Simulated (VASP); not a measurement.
# LaBi (Fm-3m) in VASP: notebook, part 2 of 2

VASP 6.6.1.

## Step 3: Single point, r2SCAN

This run uses another cell than the first one, of 36.95 Å³/atom, 1.045 times its volume.

The input, POSCAR:

```
LaBi
1.0
    0.0000000000      3.3308007439      3.3308007439
    3.3308007439      0.0000000000      3.3308007439
    3.3308007439      3.3308007439      0.0000000000
La Bi
1 1
Direct
    0.0000000000      0.0000000000      0.0000000000
    0.5000000000      0.5000000000      0.5000000000
```

The input, INCAR.step1:

```
PREC = Accurate
ENCUT = 520
ISMEAR = 0
SIGMA = 0.1
LREAL = False
LASPH = True
NELM = 80
NBANDS = 20
GGA = PE
ALGO = Normal
EDIFF = 1E-4
LWAVE = True
LCHARG = False
```

The input, INCAR.step2:

```
PREC = Accurate
ENCUT = 520
EDIFF = 1E-6
ISMEAR = 0
SIGMA = 0.1
LREAL = False
LASPH = True
NELM = 80
ALGO = Normal
ISIF = 2
LWAVE = False
LCHARG = True
METAGGA = R2SCAN
LMIXTAU = True
LELF = True
LVHAR = True
NBANDS = 20
ISTART = 1
```

The input, KPOINTS:

```
regular mesh
0
Gamma
  12 12 12
```

Potentials or basis: VASP PAW PBE potentials, release 64 (La, Bi_d).

Started as:

```bash
> cat potpaw_PBE.64/La/POTCAR potpaw_PBE.64/Bi_d/POTCAR > POTCAR
> cp INCAR.step1 INCAR
> mpirun -np 1 vasp_std > vasp.out
> cp INCAR.step2 INCAR
> mpirun -np 1 vasp_std > vasp.out
```

OUTCAR:

```text
PREC = Accurate
   ENCUT = 520
   EDIFF = 1E-6
   ISMEAR = 0
   LREAL = False
   LASPH = True
   NELM = 80
   ISIF = 2
   METAGGA = R2SCAN
   ISTART = 1

 ion  position               nearest neighbor table
   1  0.000  0.000  0.000-   2 3.33   2 3.33   2 3.33   2 3.33   2 3.33   2 3.33
   2  0.500  0.500  0.500-   1 3.33   1 3.33   1 3.33   1 3.33   1 3.33   1 3.33

  LATTYP: Found a face centered cubic cell.
 ALAT       =     6.6616014878

  Lattice vectors:

[... 740 lines left out ...]

  FORCE on cell =-STRESS in cart. coord.  units (eV):
  Direction    XX          YY          ZZ          XY          YZ          ZX
  --------------------------------------------------------------------------------------
  -------------------------------------------------------------------------------------
  Total       -0.0541165     -0.0541165     -0.0541165      0.0000000     -0.0000000      0.0000000
  in kB       -1.1731787     -1.1731787     -1.1731787      0.0000000     -0.0000000      0.0000000
  external PRESSURE =      -1.1731787 kB  Pullay stress =       0.0000000 kB

 VOLUME and BASIS-vectors are now :
 -----------------------------------------------------------------------------
  energy-cutoff  :      520.00
  volume of cell :       73.91
      direct lattice vectors                 reciprocal lattice vectors
     0.000000000  3.330800744  3.330800744    -0.150114053  0.150114053  0.150114053
     3.330800744  0.000000000  3.330800744     0.150114053 -0.150114053  0.150114053
     3.330800744  3.330800744  0.000000000     0.150114053  0.150114053 -0.150114053

 POSITION                                       TOTAL-FORCE (eV/Angst)
 -----------------------------------------------------------------------------------
      0.00000      0.00000      0.00000         0.000000     -0.000000     -0.000000
      3.33080      3.33080      3.33080         0.000000      0.000000      0.000000
 -----------------------------------------------------------------------------------
    total drift:                                0.000000      0.000000      0.000000

  FREE ENERGIE OF THE ION-ELECTRON SYSTEM (eV)
  ---------------------------------------------------
  free  energy   TOTEN  =       -90.8862423949 eV

  energy  without entropy=      -90.8856002755  energy(sigma->0) =      -90.88592134
```

OUTCAR.step1:

```text
PREC = Accurate
   ENCUT = 520
   ISMEAR = 0
   LREAL = False
   LASPH = True
[... 773 lines left out ...]
      0.00000      0.00000      0.00000         0.000000      0.000000     -0.000000
      3.33080      3.33080      3.33080        -0.000000     -0.000000      0.000000
 -----------------------------------------------------------------------------------
    total drift:                                0.000000      0.000000      0.000000

  FREE ENERGIE OF THE ION-ELECTRON SYSTEM (eV)
  ---------------------------------------------------
  free  energy   TOTEN  =       -10.9135643102 eV

  energy  without entropy=      -10.9124328268  energy(sigma->0) =      -10.91299857
```

OSZICAR.step1:

```text
N       E                     dE             d eps       ncg     rms          rms(c)
DAV:   1     0.274266853451E+03    0.27427E+03   -0.11302E+04  2920   0.181E+03
DAV:   2     0.223577079038E+02   -0.25191E+03   -0.24213E+03  3452   0.342E+02
DAV:   3    -0.869343434963E+01   -0.31051E+02   -0.30232E+02  3476   0.162E+02
DAV:   4    -0.108668831631E+02   -0.21734E+01   -0.21342E+01  5272   0.381E+01
DAV:   5    -0.109405840356E+02   -0.73701E-01   -0.73606E-01  4320   0.532E+00    0.275E+00
DAV:   6    -0.109063652546E+02    0.34219E-01   -0.15328E-01  5568   0.267E+00    0.160E+00
DAV:   7    -0.109097984601E+02   -0.34332E-02   -0.10680E-01  4528   0.291E+00    0.490E-01
DAV:   8    -0.109134571980E+02   -0.36587E-02   -0.81615E-03  5016   0.672E-01    0.268E-01
DAV:   9    -0.109136113444E+02   -0.15415E-03   -0.22698E-03  4796   0.447E-01    0.581E-02
DAV:  10    -0.109135643102E+02    0.47034E-04   -0.22848E-04  3980   0.147E-01
   1 F= -.10913564E+02 E0= -.10912999E+02  d E =-.113148E-02
```

Wall time 7.1 min (1 thread of AMD EPYC 7R13 (Zen 3), shared host); peak memory 0.28 GiB.

Results:

```yaml
Free_energy: -90.8862 eV
Pressure: -0.1 GPa
Band_gap_on_the_k_mesh: zero (band 13 reaches 6.72 eV, above the bottom of band 14 at 6.54 eV)
```

Caveat: the PAW data sets were made with another functional, which shifts forces and pressure a little; spin-orbit coupling is left out, which moves the levels of the heavy elements.

## Step 4: Single point, r2SCAN

This run uses another cell than the first one, of 36.95 Å³/atom, 1.045 times its volume.

The input, POSCAR:

```
LaBi
1.0
    0.0000000000      3.3308007397      3.3308007397
    3.3308007397      0.0000000000      3.3308007397
    3.3308007397      3.3308007397      0.0000000000
La Bi
1 1
Direct
    0.0000000000      0.0000000000      0.0000000000
    0.5000000000      0.5000000000      0.5000000000
```

INCAR.step1 is that of step 3.

INCAR.step2 is that of step 3.

KPOINTS is that of step 3.

Started as:

```bash
> cat potpaw_PBE.64/La/POTCAR potpaw_PBE.64/Bi_d/POTCAR > POTCAR
> cp INCAR.step1 INCAR
> mpirun -np 1 vasp_std > vasp.out
> cp INCAR.step2 INCAR
> mpirun -np 1 vasp_std > vasp.out
```

Run time: 9.8 min. Hardware: 1 thread of Oxide Virtual Turin-like, shared host; peak memory 0.28 GiB.

The run converged. Its results:

```yaml
Free_energy: -90.8862 eV
Pressure: -0.1 GPa
Band_gap_on_the_k_mesh: zero (band 13 reaches 6.72 eV, above the bottom of band 14 at 6.54 eV)
```

Levels at points of the mesh, in eV from the Fermi level:
| k point | band 10 | band 11 | band 12 | band 13 | band 14 | band 15 | band 16 | band 17 |
| --- | --- | --- | --- | --- | --- | --- | --- | --- |
| (0.00, 0.00, 0.00) | -10.88 | 0.11 | 0.11 | 0.11 | 1.36 | 1.36 | 1.36 | 1.96 |
| (0.50, 0.00, 0.00) | -9.90 | -3.38 | -1.80 | -1.80 | 1.88 | 2.08 | 2.08 | 2.23 |
| (0.50, 0.50, 0.00) | -10.46 | -1.85 | -0.50 | -0.50 | -0.07 | 2.12 | 2.14 | 2.18 |

Caveat: the PAW data sets were made with another functional, which shifts forces and pressure a little; spin-orbit coupling is left out, which moves the levels of the heavy elements.
